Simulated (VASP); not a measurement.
**AgBr (F-43m): band edges, masses and strain**

Aim: the gap of AgBr, the masses at its band edges and their response to strain. The start is a computed cell from the Materials Project.

Program: VASP 6.6.1. Level of theory: LDA; plane waves and PAW (Ag, Br), in the first sound run; inputs show where later runs differ. Results are calculated unless marked as measured.

### 1. Set-up

The structure is cubic, space group F-43m (No. 216). The conventional cell has a = 6.240 Å, b = 6.240 Å, c = 6.240 Å, α = 90.00°, β = 90.00°, γ = 90.00°. Nearest to Ag lie 4 Br at 2.70 Å. Br has 4 Ag at 2.70 Å nearest. Farther neighbours and most contacts between anions are not listed.

### 2. Relaxation of the atoms

The cell is kept as given; the atoms are relaxed first, so that no residual force shifts the band edges.

The input, INCAR:

```
SYSTEM = AgBr
PREC = Accurate
ENCUT = 400
EDIFF = 1E-06
NELM = 100
ISMEAR = 0
SIGMA = 0.02
LREAL = .FALSE.
ALGO = Normal
GGA = CA
NBANDS = 15
LASPH = .TRUE.
LORBIT = 11
LWAVE = .FALSE.
LCHARG = .FALSE.
KPAR = 4
IBRION = 2
NSW = 40
ISIF = 2
EDIFFG = -0.005
```

The input, POSCAR:

```
AgBr
1.0
    0.0000000000      3.1198960000      3.1198960000
    3.1198960000      0.0000000000      3.1198960000
    3.1198960000      3.1198960000      0.0000000000
Ag Br
1 1
Direct
    0.0000000000      0.0000000000      0.0000000000
    0.7500000000      0.7500000000      0.7500000000
```

The input, KPOINTS:

```
Automatic mesh
0
Gamma
8 8 8
0 0 0
```

Potentials, in the order of the species: Ag and Br (LDA family, release 64).

The run is started by

```sh
$ mpirun -np 4 vasp_std
```

The log of the run:

```text
[banner, memory and clock lines left out]
running    4 mpi-ranks, on    1 nodes
 distrk:  each k-point on    1 cores,    4 groups
 distr:  one band on    1 cores,    1 groups

 POSCAR found type information on POSCAR AgBr
 POSCAR found :  2 types and       2 ions
 LDA part: xc-table for (Slater(with rela. corr.)+CA(PZ))
 , standard interpolation
 POSCAR, INCAR and KPOINTS ok, starting setup
 FFT: planning ... GRIDC
 FFT: planning ... GRID_SOFT
 FFT: planning ... GRID
 WAVECAR not read
 entering main loop
       N       E                     dE             d eps       ncg     rms          rms(c)
DAV:   1     0.787590393253E+02    0.78759E+02   -0.70510E+03   926   0.824E+02
DAV:   2    -0.342892115842E+01   -0.82188E+02   -0.77651E+02  1024   0.191E+02
DAV:   3    -0.636967779888E+01   -0.29408E+01   -0.29335E+01  1031   0.378E+01
DAV:   4    -0.638919454113E+01   -0.19517E-01   -0.19516E-01  1136   0.335E+00
DAV:   5    -0.638941202495E+01   -0.21748E-03   -0.21748E-03  1108   0.342E-01    0.515E+00
DAV:   6    -0.628654134146E+01    0.10287E+00   -0.21543E-01  1045   0.667E+00    0.371E+00
DAV:   7    -0.628107749954E+01    0.54638E-02   -0.52953E-02   968   0.147E+00    0.153E+00
DAV:   8    -0.627930036558E+01    0.17771E-02   -0.28508E-03  1108   0.574E-01    0.246E-01
DAV:   9    -0.627919853044E+01    0.10184E-03   -0.45493E-04  1066   0.273E-01    0.358E-02
DAV:  10    -0.627920678838E+01   -0.82579E-05   -0.17168E-05  1108   0.499E-02    0.142E-02
DAV:  11    -0.627920975161E+01   -0.29632E-05   -0.40668E-06  1024   0.140E-02    0.372E-03
DAV:  12    -0.627920953384E+01    0.21777E-06   -0.49882E-07   645   0.806E-03
   1 F= -.62792095E+01 E0= -.62792095E+01  d E =-.627921E+01
 curvature:   0.00 expect dE= 0.000E+00 dE for cont linesearch  0.000E+00
 trial: gam= 0.00000 g(F)=  0.560E-48 g(S)=  0.000E+00 ort = 0.000E+00 (trialstep = 0.100E+01)
 search vector abs. value=  0.100E-09
 reached required accuracy - stopping structural energy minimisation
```

It took 18 s on 4 MPI ranks of AMD EPYC 7R43, shared host; peak memory 0.49 GiB; 66 s of CPU time.

The logs omit lines about the potential files and the build; timing stands in the text.

From OUTCAR (step 2):

```text
ion  position               nearest neighbor table
   1  0.000  0.000  0.000-   2 2.70   2 2.70   2 2.70   2 2.70
   2  0.750  0.750  0.750-   1 2.70   1 2.70   1 2.70   1 2.70

  LATTYP: Found a face centered cubic cell.
 ALAT       =     6.2397920000

 Subroutine GETGRP returns: Found 24 space group operations
 (whereof 24 operations were pure point group operations)

The static configuration has the point symmetry T_d .

 Found     29 irreducible k-points:

   k-points           NKPTS =     29   k-points in BZ     NKDIM =     29   number of bands    NBANDS=     15

   dimension x,y,z NGX =    30 NGY =   30 NGZ =   30
   dimension x,y,z NGXF=    60 NGYF=   60 NGZF=   60

   ENCUT  =  400.0 eV  29.40 Ry    5.42 a.u.   7.20  7.20  7.20*2*pi/ulx,y,z

   NELECT =      18.0000    total number of electrons

 k-points in reciprocal lattice and weights: Automatic mesh
   0.00000000  0.00000000  0.00000000       0.002
   0.12500000  0.00000000  0.00000000       0.016
   0.25000000  0.00000000  0.00000000       0.016
   0.37500000  0.00000000  0.00000000       0.016
   0.50000000  0.00000000  0.00000000       0.008
   0.12500000  0.12500000  0.00000000       0.012
   0.25000000  0.12500000  0.00000000       0.047
   0.37500000  0.12500000  0.00000000       0.047
   0.50000000  0.12500000  0.00000000       0.047
[...]
-0.37500000  0.50000000  0.12500000       0.023
  -0.25000000  0.50000000  0.25000000       0.012

 average (electrostatic) potential at core
       1 -76.1350       2 -70.1129

 E-fermi :   1.3461

 k-point     1 :       0.0000    0.0000    0.0000
  band No.  band energies     occupation
    ...
      5      -1.2430      2.00000
      6      -1.2430      2.00000
      7       1.2192      2.00000
      8       1.2192      2.00000
      9       1.2192      2.00000
     10       2.0315      0.00000
     11       8.2799      0.00000
     12       8.2799      0.00000
     13       8.2799      0.00000
     14      12.0540      0.00000
    ...

 k-point     2 :       0.1250    0.0000    0.0000
  band No.  band energies     occupation
    ...
      5      -1.2472      2.00000
      6      -1.2472      2.00000
      7       0.6436      2.00000
      8       1.1320      2.00000
      9       1.1320      2.00000
     10       2.6710      0.00000
     11       7.8696      0.00000
     12       8.4316      0.00000
     13       8.4316      0.00000
     14      12.2921      0.00000
    ...

 k-point     3 :       0.2500    0.0000    0.0000
  band No.  band energies     occupation
    ...
      5      -1.2440      2.00000
      6      -1.2440      2.00000
      7      -0.1558      2.00000
      8       0.9185      2.00000
      9       0.9185      2.00000
     10       3.5529      0.00000
     11       7.4421      0.00000
     12       8.6794      0.00000
     13       8.6794      0.00000
     14      12.0205      0.00000
    ...

  Total       -1.3810824     -1.3810824     -1.3810824     -0.0000000      0.0000000      0.0000000
  in kB      -36.4317322    -36.4317322    -36.4317322     -0.0000000      0.0000000      0.0000000
  external PRESSURE =     -36.4317322 kB  Pullay stress =       0.0000000 kB

  energy-cutoff  :      400.00
  volume of cell :       60.74
      direct lattice vectors                 reciprocal lattice vectors
     0.000000000  3.119896000  3.119896000    -0.160261752  0.160261752  0.160261752
     3.119896000  0.000000000  3.119896000     0.160261752 -0.160261752  0.160261752
     3.119896000  3.119896000  0.000000000     0.160261752  0.160261752 -0.160261752

 POSITION                                       TOTAL-FORCE (eV/Angst)
 -----------------------------------------------------------------------------------
      0.00000      0.00000      0.00000        -0.000000      0.000000      0.000000
      4.67984      4.67984      4.67984         0.000000     -0.000000     -0.000000
 -----------------------------------------------------------------------------------
    total drift:                               -0.000000     -0.000000     -0.000000

  FREE ENERGIE OF THE ION-ELECTRON SYSTEM (eV)
  ---------------------------------------------------
  free  energy   TOTEN  =        -6.2792095338 eV

  energy  without entropy=       -6.2792095338  energy(sigma->0) =       -6.27920953

 reached required accuracy - stopping structural energy minimisation

 total charge
# of ion       s       p       d       tot
------------------------------------------
    1        0.265   0.191   9.318   9.775
    2        1.607   3.177   0.030   4.815
--------------------------------------------------
tot          1.873   3.369   9.348  14.589

[... 3 further parts left out ...]
```

CONTCAR:

```
AgBr
   1.00000000000000
     0.0000000000000000    3.1198959999999998    3.1198959999999998
     3.1198959999999998    0.0000000000000000    3.1198959999999998
     3.1198959999999998    3.1198959999999998    0.0000000000000000
  Ag              Br
     1     1
Direct
     0.0000000000000000    0.0000000000000000    0.0000000000000000
     0.7500000000000000    0.7500000000000000    0.7500000000000000
```

The gap is read on the k-mesh alone, so it is an upper bound where the band edges lie off the mesh. The run keeps the 24 symmetry operations of its start, so it cannot find a distortion of lower symmetry.

The forces vanish from the start, and no atom moves.

Numbers from this step:

| Property | Result |
| --- | --- |
| SCF cycles | 12 |
| electrons | 18 |
| bands | 15 |
| irreducible k-points | 29 |
| symmetry operations | 24 |
| free energy (TOTEN) | -6.279 eV |
| Fermi energy | 1.346 eV |
| pressure | -3.643 GPa |
| metallic | no |
| valence top at k | 0, 0, 0 |
| conduction bottom at k | 0, 0, 0 |
| least direct gap at k | 0, 0, 0 |
| gap on the k-mesh | 0.8123 eV |
| least direct gap on the k-mesh | 0.8123 eV |

### 3. Bands on a dense mesh

A dense even mesh and a path are solved together, since either alone can miss a band edge.

Changes to INCAR since step 2:

```diff
@@ -10,3 +10,3 @@
 GGA = CA
-NBANDS = 15
+NBANDS = 21
 LASPH = .TRUE.
@@ -16,5 +16,2 @@
 KPAR = 4
-IBRION = 2
-NSW = 40
 ISIF = 2
-EDIFFG = -0.005
```

POSCAR is that of step 2.

The input, KPOINTS:

```
Automatic mesh
0
Gamma
12 12 12
0 0 0
```

The input, KPOINTS_OPT:

```
Line mode
24
Line-mode
Reciprocal
  0.00000000   0.00000000   0.00000000 GAMMA
  0.50000000   0.00000000   0.50000000 X

  0.50000000   0.00000000   0.50000000 X
  0.50000000   0.25000000   0.75000000 W

  0.50000000   0.25000000   0.75000000 W
  0.37500000   0.37500000   0.75000000 K

  0.37500000   0.37500000   0.75000000 K
  0.00000000   0.00000000   0.00000000 GAMMA

  0.00000000   0.00000000   0.00000000 GAMMA
  0.50000000   0.50000000   0.50000000 L

  0.50000000   0.50000000   0.50000000 L
  0.62500000   0.25000000   0.62500000 U

  0.62500000   0.25000000   0.62500000 U
  0.50000000   0.25000000   0.75000000 W

  0.50000000   0.25000000   0.75000000 W
  0.50000000   0.50000000   0.50000000 L

  0.50000000   0.50000000   0.50000000 L
  0.37500000   0.37500000   0.75000000 K

  0.62500000   0.25000000   0.62500000 U
  0.50000000   0.00000000   0.50000000 X
```

The run is started by

```sh
$ mpirun -np 4 vasp_std
```

The log of the run:

```text
[... set-up lines as in an earlier step ...]
 entering main loop
       N       E                     dE             d eps       ncg     rms          rms(c)
DAV:   1     0.833927736580E+02    0.83393E+02   -0.66665E+03  3192   0.590E+02
DAV:   2    -0.288287537405E+01   -0.86276E+02   -0.79816E+02  3473   0.157E+02
DAV:   3    -0.636390477790E+01   -0.34810E+01   -0.34583E+01  3605   0.314E+01
DAV:   4    -0.638923718239E+01   -0.25332E-01   -0.25329E-01  3394   0.289E+00
DAV:   5    -0.638955173698E+01   -0.31455E-03   -0.31455E-03  3659   0.325E-01    0.516E+00
DAV:   6    -0.628776180832E+01    0.10179E+00   -0.13290E-01  3327   0.477E+00    0.375E+00
DAV:   7    -0.628107697569E+01    0.66848E-02   -0.30617E-02  3589   0.907E-01    0.153E+00
DAV:   8    -0.627943092663E+01    0.16460E-02   -0.20925E-03  3484   0.333E-01    0.195E-01
DAV:   9    -0.627935543812E+01    0.75489E-04   -0.23219E-04  3537   0.150E-01    0.355E-02
DAV:  10    -0.627936068026E+01   -0.52421E-05   -0.95388E-06  3512   0.343E-02    0.147E-02
DAV:  11    -0.627936408610E+01   -0.34058E-05   -0.44846E-06  3460   0.111E-02    0.411E-03
DAV:  12    -0.627936394558E+01    0.14052E-06   -0.17792E-07  2110   0.354E-03
   1 F= -.62793639E+01 E0= -.62793639E+01  d E =-.204911E-40
 Start KPOINTS_OPT (optional k-point list driver)
k-point batch [1-72\240]
       N       E                     dE             ncg
DAV:   1     0.310970229967E+04   -0.28127E+05     3088
DAV:   2    -0.321267436554E+04   -0.63224E+04     3490
DAV:   3    -0.346535170302E+04   -0.25268E+03     3618
DAV:   4    -0.346722725618E+04   -0.18756E+01     3510
DAV:   5    -0.346725260862E+04   -0.25352E-01     3713
DAV:   6    -0.346725316746E+04   -0.55883E-03     3570
DAV:   7    -0.346725318182E+04   -0.14362E-04     3659
DAV:   8    -0.346725318219E+04   -0.37300E-06     2575
[...]
k-point batch [217-240\240]
       N       E                     dE             ncg
DAV:   1     0.244545656652E+05   -0.11508E+05     1056
DAV:   2     0.224259982476E+05   -0.20286E+04     1144
DAV:   3     0.223496159915E+05   -0.76382E+02     1211
DAV:   4     0.223490500280E+05   -0.56596E+00     1153
DAV:   5     0.223490423400E+05   -0.76880E-02     1224
DAV:   6     0.223490421719E+05   -0.16811E-03     1168
DAV:   7     0.223490421676E+05   -0.43143E-05     1179
DAV:   8     0.223490421674E+05   -0.12137E-06      880
```

It took 2.5 min on 4 MPI ranks; peak memory 0.7 GiB.

OUTCAR, selected parts (step 3):

```text
The static configuration has the point symmetry T_d .

 Found     72 irreducible k-points:

   k-points           NKPTS =     72   k-points in BZ     NKDIM =     72   number of bands    NBANDS=     21

   NELECT =      18.0000    total number of electrons

 E-fermi :   1.4010

 k-point     1 :       0.0000    0.0000    0.0000
  band No.  band energies     occupation
    ...
      5      -1.2432      2.00000
      6      -1.2432      2.00000
      7       1.2189      2.00000
      8       1.2189      2.00000
      9       1.2189      2.00000
     10       2.0315      0.00000
     11       8.2798      0.00000
     12       8.2798      0.00000
     13       8.2798      0.00000
     14      12.0540      0.00000
    ...

 k-point     2 :       0.0833    0.0000    0.0000
  band No.  band energies     occupation
    ...
      5      -1.2455      2.00000
      6      -1.2455      2.00000
      7       0.8999      2.00000
      8       1.1790      2.00000
      9       1.1790      2.00000
     10       2.3812      0.00000
     11       8.0659      0.00000
     12       8.3519      0.00000
     13       8.3519      0.00000
     14      12.4177      0.00000
    ...

  Total       -1.3815859     -1.3815859     -1.3815859      0.0000000      0.0000000     -0.0000000
  in kB      -36.4450141    -36.4450141    -36.4450141      0.0000000      0.0000000     -0.0000000
  external PRESSURE =     -36.4450141 kB  Pullay stress =       0.0000000 kB

 POSITION                                       TOTAL-FORCE (eV/Angst)
 -----------------------------------------------------------------------------------
      0.00000      0.00000      0.00000        -0.000000     -0.000000     -0.000000
      4.67984      4.67984      4.67984         0.000000      0.000000      0.000000
 -----------------------------------------------------------------------------------
    total drift:                               -0.000000     -0.000000     -0.000000

  FREE ENERGIE OF THE ION-ELECTRON SYSTEM (eV)
  ---------------------------------------------------
  free  energy   TOTEN  =        -6.2793639456 eV

  energy  without entropy=       -6.2793639456  energy(sigma->0) =       -6.27936395

 total charge
# of ion       s       p       d       tot
------------------------------------------
    1        0.265   0.191   9.318   9.775
    2        1.607   3.177   0.030   4.815
--------------------------------------------------
tot          1.873   3.368   9.348  14.589

[... 6 parts as in an earlier step ...]

[... 6 further parts left out ...]
```

This step gave:

| Property | Result |
| --- | --- |
| bands | 21 |
| irreducible k-points | 72 |
| Fermi energy | 1.401 eV |
| pressure | -3.645 GPa |
| least gap on mesh and path | 0.8125 eV |
| least direct gap on mesh and path | 0.8126 eV |

The electronic bands at the labelled points (eV, zero at the valence-band top; v1 is the highest filled band, c1 the lowest empty one):

```csv
point,v4,v3,v2,v1,c1,c2,c3,c4
Γ,-2.46,0.00,0.00,0.00,0.81,7.06,7.06,7.06
0.48 of the way,-2.41,-1.11,-0.69,-0.69,2.83,5.50,8.07,8.07
X,-2.34,-2.04,-1.52,-1.52,4.08,4.71,8.23,10.04
0.48 of the way,-2.33,-2.20,-1.68,-1.36,4.59,4.88,8.08,8.58
W,-2.25,-2.17,-1.92,-1.24,5.09,5.62,6.94,7.89
0.48 of the way,-2.33,-2.20,-1.75,-1.22,4.87,5.37,7.39,8.16
K,-2.41,-2.22,-1.60,-1.20,4.57,5.29,7.82,8.91
0.52 of the way,-2.42,-1.44,-0.85,-0.30,2.88,6.15,7.03,7.65
Γ,-2.46,0.00,0.00,0.00,0.81,7.06,7.06,7.06
0.48 of the way,-2.46,-1.31,-0.28,-0.28,2.26,6.24,7.45,7.45
L,-2.41,-2.33,-0.62,-0.62,3.04,6.64,7.47,7.47
0.48 of the way,-2.42,-2.27,-1.12,-0.81,3.82,6.14,7.15,7.94
U,-2.41,-2.22,-1.60,-1.20,4.57,5.29,7.82,8.91
0.48 of the way,-2.34,-2.21,-1.72,-1.22,4.83,5.36,7.45,8.20
W,-2.25,-2.17,-1.92,-1.24,5.09,5.62,6.94,7.89
0.52 of the way,-2.41,-2.25,-1.23,-0.88,4.04,6.09,6.92,8.19
L,-2.41,-2.33,-0.62,-0.62,3.04,6.64,7.47,7.47
0.48 of the way,-2.42,-2.27,-1.12,-0.81,3.82,6.14,7.15,7.94
K,-2.41,-2.22,-1.60,-1.20,4.57,5.29,7.82,8.91
jump to U,-2.41,-2.22,-1.60,-1.20,4.57,5.29,7.82,8.91
0.52 of the way,-2.36,-2.18,-1.55,-1.44,4.31,4.82,8.15,9.55
X,-2.34,-2.04,-1.52,-1.52,4.08,4.71,8.23,10.04
```

Of the projections kept (Ag, Br), the largest for each band there; the rest of the weight can lie on other orbitals:

```csv
point,v4,v3,v2,v1,c1,c2,c3,c4
Γ,Ag 1.00,Ag 0.54,Ag 0.54,Ag 0.54,Ag 0.71,Ag 0.70,Ag 0.70,Ag 0.70
X,Ag 1.00,Ag 0.90,Ag 0.70,Ag 0.70,Ag 0.73,Ag 0.68,Br 0.77,Ag 0.56
W,Ag 0.96,Ag 0.99,Ag 0.69,Ag 0.76,Ag 0.58,Br 0.52,Ag 0.70,Br 0.71
K,Ag 1.00,Ag 0.98,Ag 0.79,Ag 0.66,Ag 0.69,Ag 0.52,Br 0.70,Ag 0.53
Γ,Ag 1.00,Ag 0.54,Ag 0.54,Ag 0.54,Ag 0.71,Ag 0.70,Ag 0.70,Ag 0.70
L,Ag 1.00,Ag 0.99,Ag 0.58,Ag 0.58,Ag 0.73,Br 0.72,Ag 0.66,Ag 0.66
```

At this level the gap is 0.81 eV. At -3.6 GPa the cell is away from the equilibrium volume of this level: left free, it would shrink.

(Continued in part 2 of 6.)

[Lines on the potential files, build, host, timing and source positions are cut from VASP's logs without a mark.]

[Logs are printed without paths, hosts, clocks, repeated set-up lines and the standing remarks that a program may print on its own settings, such as how far it seeks lower states.]

[Hosts, paths, dates, database ids (printed as entryN), source tags and the programs' standing remarks are cut or masked in the printed files.]

[In band tables of VASP the shares of atoms and orbitals are scaled to a sum of 1 inside the atoms' spheres.]

[Gaps and slopes under strain along one axis are those of the sampled path and mesh points; where strain splits equal valleys, another of them can be the edge.]
